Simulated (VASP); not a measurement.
A run of VASP 6.6.1 is set up as follows.

File INCAR:

```
SYSTEM = Cu2SiHgSe4
  ALGO = Normal
  EDIFF = 1E-6
  EDIFFG = -0.01
  ENCUT = 600
  IBRION = 2
  ISIF = 3
  ISMEAR = 1
  KPAR = 8
  LASPH = .TRUE.
  LCHARG = .FALSE.
  LREAL = .FALSE.
  LWAVE = .FALSE.
  NELM = 80
  NSW = 90
  PREC = Accurate
  SIGMA = 0.1
```

The input KPOINTS:

```
k-points
0
G
  6 6 6
  0 0 0
```

Contents of POSCAR:

```
Cu2SiHgSe4
1.0
    8.1244110000      0.0000000000      0.0000000000
    0.0000000000      6.8606020000      0.0000000000
    0.0000000000      0.0000000000      6.6503500000
Si Cu Hg Se
2 4 2 8
Direct
    0.0000000000      0.6788950000      0.0003110000
    0.5000000000      0.3211050000      0.5003110000
    0.2474540000      0.8238080000      0.5113910000
    0.2525460000      0.1761920000      0.0113910000
    0.7474540000      0.1761920000      0.0113910000
    0.7525460000      0.8238080000      0.5113910000
    0.0000000000      0.3490480000      0.5138330000
    0.5000000000      0.6509520000      0.0138330000
    0.0000000000      0.3489860000      0.9178490000
    0.5000000000      0.6510140000      0.4178490000
    0.2269890000      0.8447380000      0.8738020000
    0.2730110000      0.1552620000      0.3738020000
    0.7269890000      0.1552620000      0.3738020000
    0.7730110000      0.8447380000      0.8738020000
    0.0000000000      0.7085270000      0.3501210000
    0.5000000000      0.2914730000      0.8501210000
```

Potentials or basis: VASP PAW LDA potentials, release 64 (Si, Cu, Hg, Se).

Command:

```bash
$ cat potpaw_LDA.64/Si/POTCAR potpaw_LDA.64/Cu/POTCAR potpaw_LDA.64/Hg/POTCAR potpaw_LDA.64/Se/POTCAR > POTCAR
$ mpirun -np 8 vasp_std > vasp.out
```

Q: Estimate the band gap on the k mesh.

A: 0.06 eV, direct.

Q: Predict the relaxed cell.

A: a = 7.905 Å, b = 6.703 Å, c = 6.480 Å, α = 90.00°, β = 90.00°, γ = 90.00°.

Step by step:
| step | energy change (eV) | largest force (eV/Å) | pressure (GPa) | volume (Å³) |
| --- | --- | --- | --- | --- |
| 1 | 0.0000 | 0.2622 | -4.73 | 370.68 |
| 2 | -0.3742 | 0.3966 | 2.15 | 335.17 |
| 3 | -0.4287 | 0.3191 | 0.10 | 343.86 |
| 4 | -0.4561 | 0.1255 | 0.05 | 343.24 |
| 5 | -0.4608 | 0.0824 | 0.06 | 342.86 |
| 6 | -0.4626 | 0.0622 | -0.04 | 343.25 |
| 7 | -0.4634 | 0.0605 | -0.11 | 343.61 |
| 8 | -0.4647 | 0.0402 | 0.00 | 343.26 |
| 9 | -0.4656 | 0.0444 | 0.10 | 342.82 |
| 10 | -0.4657 | 0.0493 | 0.13 | 342.66 |
| 11 | -0.4665 | 0.0406 | 0.01 | 343.02 |
| 12 | -0.4668 | 0.0383 | -0.04 | 343.25 |
| 13 | -0.4668 | 0.0424 | -0.13 | 343.70 |
| 14 | -0.4669 | 0.0383 | 0.00 | 343.40 |
| 15 | -0.4668 | 0.0406 | -0.11 | 343.60 |
| 16 | -0.4669 | 0.0389 | -0.04 | 343.47 |
| 17 | -0.4673 | 0.0285 | -0.01 | 343.36 |
| 18 | -0.4674 | 0.0286 | -0.04 | 343.33 |
| 19 | -0.4676 | 0.0193 | 0.07 | 343.04 |
| 20 | -0.4676 | 0.0176 | 0.05 | 343.01 |
| 21 | -0.4676 | 0.0164 | 0.03 | 342.95 |
| 22 | -0.4675 | 0.0130 | 0.10 | 342.84 |
| 23 | -0.4676 | 0.0154 | 0.01 | 342.92 |
| 24 | -0.4676 | 0.0140 | 0.05 | 342.88 |
| 25 | -0.4677 | 0.0102 | 0.03 | 343.10 |
| 26 | -0.4677 | 0.0108 | 0.03 | 343.14 |
| 27 | -0.4677 | 0.0129 | -0.04 | 343.20 |
| 28 | -0.4677 | 0.0119 | -0.01 | 343.16 |
| 29 | -0.4677 | 0.0115 | 0.05 | 343.15 |
| 30 | -0.4677 | 0.0100 | -0.09 | 343.58 |
| 31 | -0.4678 | 0.0085 | -0.02 | 343.36 |

Caveat: spin-orbit coupling is left out, which moves the levels of the heavy elements. LDA gaps usually lie below the measured ones, often by a third to a half.

The LDA cell relaxation behind this (16 atoms in its input) took 62 min of wall time on 8 MPI ranks of Intel Xeon 6975P-C (Granite Rapids). The host was shared with other jobs, which can slow a run.
